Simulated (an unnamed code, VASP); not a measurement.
# CdCl2 in two plane-wave programs, part 2 of 2

Wanted: the spread between two codes on one cell, functional and k mesh. Of the first pair: The structure shown is the start of the unnamed-code relaxation below; VASP solves that cell, so the two are compared at the walk's first step.

VASP 6.6.1 and the unnamed code.

So far: Set-up; the unnamed code: relaxation, PBEsol with D3(BJ); VASP: single point, PBEsol with D3(BJ), start cell, pair 1.

### 4. Comparison

Known differences besides the potentials themselves: the data sets hold 68 valence electrons in the unnamed code (on its default PAW (the set named soft_2) files) and 52 in VASP; the cutoff is 420 eV in the unnamed code and 400 eV in VASP; the unnamed code makes its cores anew for this functional, VASP keeps those of its PBE data sets. Total energies have different zeros and are not compared.

Forces (eV/Å; atoms numbered as in POSCAR):

| atom | unnamed code x, y, z | VASP x, y, z |
| --- | --- | --- |
| Cl1 | 0.000, 0.000, -0.287 | 0.000, 0.000, -0.243 |
| Cl2 | 0.000, 0.000, 0.300 | 0.000, 0.000, 0.256 |
| Cl3 | 0.000, 0.000, -0.300 | 0.000, 0.000, -0.256 |
| Cl4 | 0.000, 0.000, 0.287 | 0.000, 0.000, 0.243 |
| Cd5 | 0.000, 0.000, -0.051 | 0.000, 0.000, -0.051 |
| Cd6 | 0.000, 0.000, 0.051 | 0.000, 0.000, 0.051 |

The forces differ by 21 meV/Å r.m.s., which is 17.5 % of the r.m.s. force of 0.119 eV/Å (both taken over all components). Where the cell holds vacuum, a pressure given here is an average over it and none of the material.

### 5. The unnamed code: relaxation, PBEsol with D3(BJ)

This run makes the geometry at which the two programs are then compared.

The structure compared here is the end of the unnamed-code relaxation.

This is the run of step 2 again, met here at its other cell.

### 6. VASP: single point, PBEsol with D3(BJ), cell relaxed in part, pair 2

The same cell, functional, mesh and smearing now go to VASP, with its own data sets.

Contents of INCAR:

```
SYSTEM = CdCl2
PREC = Accurate
ENCUT = 500
EDIFF = 1E-06
NELM = 120
ISMEAR = -1
SIGMA = 0.02
LREAL = .FALSE.
ALGO = Normal
GGA = PS
IVDW = 12
NBANDS = 32
LORBIT = 11
LWAVE = .FALSE.
LCHARG = .FALSE.
ISIF = 2
LASPH = .TRUE.
GGA_COMPAT = .FALSE.
EFERMI = MIDGAP
KPAR = 2
```

Contents of POSCAR:

```
CdCl2
1.0
    3.7783254248      0.0000000000      0.0000000000
   -1.8891627124      3.2721258016      0.0000000000
    0.0000000000      0.0000000000     23.7300000000
Cl Cd
4 2
Direct
    0.0000000000      0.0000000000      0.6806902062
    0.6666666667      0.3333333333      0.5593843076
    0.3333333333      0.6666666667      0.4406156924
    0.0000000000      0.0000000000      0.3193097938
    0.3333333333      0.6666666667      0.6197945400
    0.6666666667      0.3333333333      0.3802054600
```

Contents of KPOINTS:

```
Automatic mesh
0
Gamma
6 6 1
0 0 0
```

The projector-augmented-wave data sets are Cl and Cd (PBE family, release 64).

Launch:

```
mpirun -np 2 vasp_std
```

Numbers of over 12 decimals in the logs are rounded to 6 here.

Log:

```text
[banner, memory and clock lines left out]
running    2 mpi-ranks, on    1 nodes
[...]
[... a notice as in an earlier step ...]

 LDA part: xc-table for (Slater+PW92), standard interpolation
 POSCAR, INCAR and KPOINTS ok, starting setup
[...]
entering main loop
       N       E                     dE             d eps       ncg     rms          rms(c)
DAV:   1     0.434677082036E+03    0.43468E+03   -0.21948E+04   448   0.130E+03
DAV:   2     0.279075750963E+02   -0.40677E+03   -0.39696E+03   608   0.311E+02
DAV:   3    -0.168903289283E+02   -0.44798E+02   -0.44598E+02   496   0.100E+02
DAV:   4    -0.178541457639E+02   -0.96382E+00   -0.96130E+00   536   0.159E+01
[...]
DAV:  17    -0.167984860866E+02   -0.24026E-05   -0.32125E-07   376   0.290E-03    0.103E-03
DAV:  18    -0.167984873514E+02   -0.12648E-05   -0.59996E-07   392   0.256E-03    0.627E-04
DAV:  19    -0.167984871854E+02    0.16600E-06   -0.67876E-08   368   0.113E-03
   1 F= -.17820356E+02 E0= -.17820356E+02  d E =0.000000E+00
```

OUTCAR, selected parts (step 6):

```text
 Edisp (eV)   -1.02187

  Total       0.31658     0.31658     0.25189    -0.00000    -0.00000     0.00000
  in kB       1.72886     1.72886     1.37561    -0.00000    -0.00000     0.00000
  external pressure =        1.61 kB  Pullay stress =        0.00 kB

 POSITION                                       TOTAL-FORCE (eV/Angst)
 -----------------------------------------------------------------------------------
      0.00000      0.00000     16.15278        -0.000000      0.000000      0.053318
      1.88916      1.09071     13.27419         0.000000     -0.000000     -0.052265
     -0.00000      2.18142     10.45581        -0.000000      0.000000      0.052265
      0.00000      0.00000      7.57722         0.000000     -0.000000     -0.053318
     -0.00000      2.18142     14.70772        -0.000000      0.000000      0.001502
      1.88916      1.09071      9.02228        -0.000000      0.000000     -0.001502
 -----------------------------------------------------------------------------------
    total drift:                                0.000000     -0.000000      0.000000

  FREE ENERGIE OF THE ION-ELECTRON SYSTEM (eV)
  ---------------------------------------------------
  free  energy   TOTEN  =       -17.8203555925 eV

  energy  without entropy=      -17.8203555925  energy(sigma->0) =      -17.82035559

[... 1 part as in an earlier step ...]

[... 2 further parts left out ...]
[key lines of the parts left out:]
E-fermi :  -2.1677
```

### 7. Differences

What differs besides the data sets and the points named for the pairs above, as far as they apply: the data sets hold 68 valence electrons in the unnamed code (on its default PAW (the set named soft_2) files) and 52 in VASP; the cutoff is 420 eV in the unnamed code and 500 eV in VASP; the unnamed code's pressure holds a Pulay correction, VASP's none. Total energies have different zeros and are not compared.

Compared:

| quantity | unnamed code | VASP | difference |
| --- | --- | --- | --- |
| pressure (GPa) | 0.01 | 0.16 | -0.15 |
| gap on the k mesh (eV) | 3.787 | 3.787 | 0.000 |

Forces (eV/Å; atoms numbered as in POSCAR):

| atom | unnamed code x, y, z | VASP x, y, z |
| --- | --- | --- |
| Cl1 | 0.000, 0.000, 0.002 | 0.000, 0.000, 0.053 |
| Cl2 | 0.000, 0.000, 0.000 | 0.000, 0.000, -0.052 |
| Cl3 | 0.000, 0.000, 0.000 | 0.000, 0.000, 0.052 |
| Cl4 | 0.000, 0.000, -0.002 | 0.000, 0.000, -0.053 |
| Cd5 | 0.000, 0.000, 0.000 | 0.000, 0.000, 0.002 |
| Cd6 | 0.000, 0.000, 0.000 | 0.000, 0.000, -0.002 |

The forces differ by 25 meV/Å r.m.s., where the r.m.s. force is 0.001 eV/Å in the unnamed code and 0.025 eV/Å in VASP: the atoms lie near their places of rest in the unnamed code, so a percentage would say little (all taken over all components). A gap on the mesh is an upper bound, since the band edges may lie between its points. Where the cell holds vacuum, a pressure given here is an average over it and none of the material.

### 8. Outcome

```
r.m.s. force difference (single point, PBEsol with D3(BJ), start cell, pair 1)           : 21 meV/Å
r.m.s. force difference (single point, PBEsol with D3(BJ), cell relaxed in part, pair 2) : 25 meV/Å
```

The r.m.s. force difference is 25 meV/Å (single point, PBEsol with D3(BJ), cell relaxed in part, pair 2), beyond the 12 meV/Å picked in this series as the mark of a large difference. The data sets hold unlike numbers of valence electrons (68 in the unnamed code and 52 in VASP), so part of the differences may come from the potentials. What causes the difference of the single point, PBEsol with D3(BJ), start cell, pair 1 pair stays open here. What causes the difference of the single point, PBEsol with D3(BJ), cell relaxed in part, pair 2 pair stays open here. How closely two codes agree says nothing of how well the functional describes the real material.

[Lines on the potential files, build, host, timing and source positions are cut from VASP's logs without a mark.]

[Logs are printed without paths, hosts, clocks, repeated set-up lines and the standing remarks that a program may print on its own settings, such as how far it seeks lower states.]

[Hosts, paths, dates, database ids (printed as entryN), source tags and the programs' standing remarks are cut or masked in the printed files.]

[VASP runs that did not converge can be left out without a line of their own.]
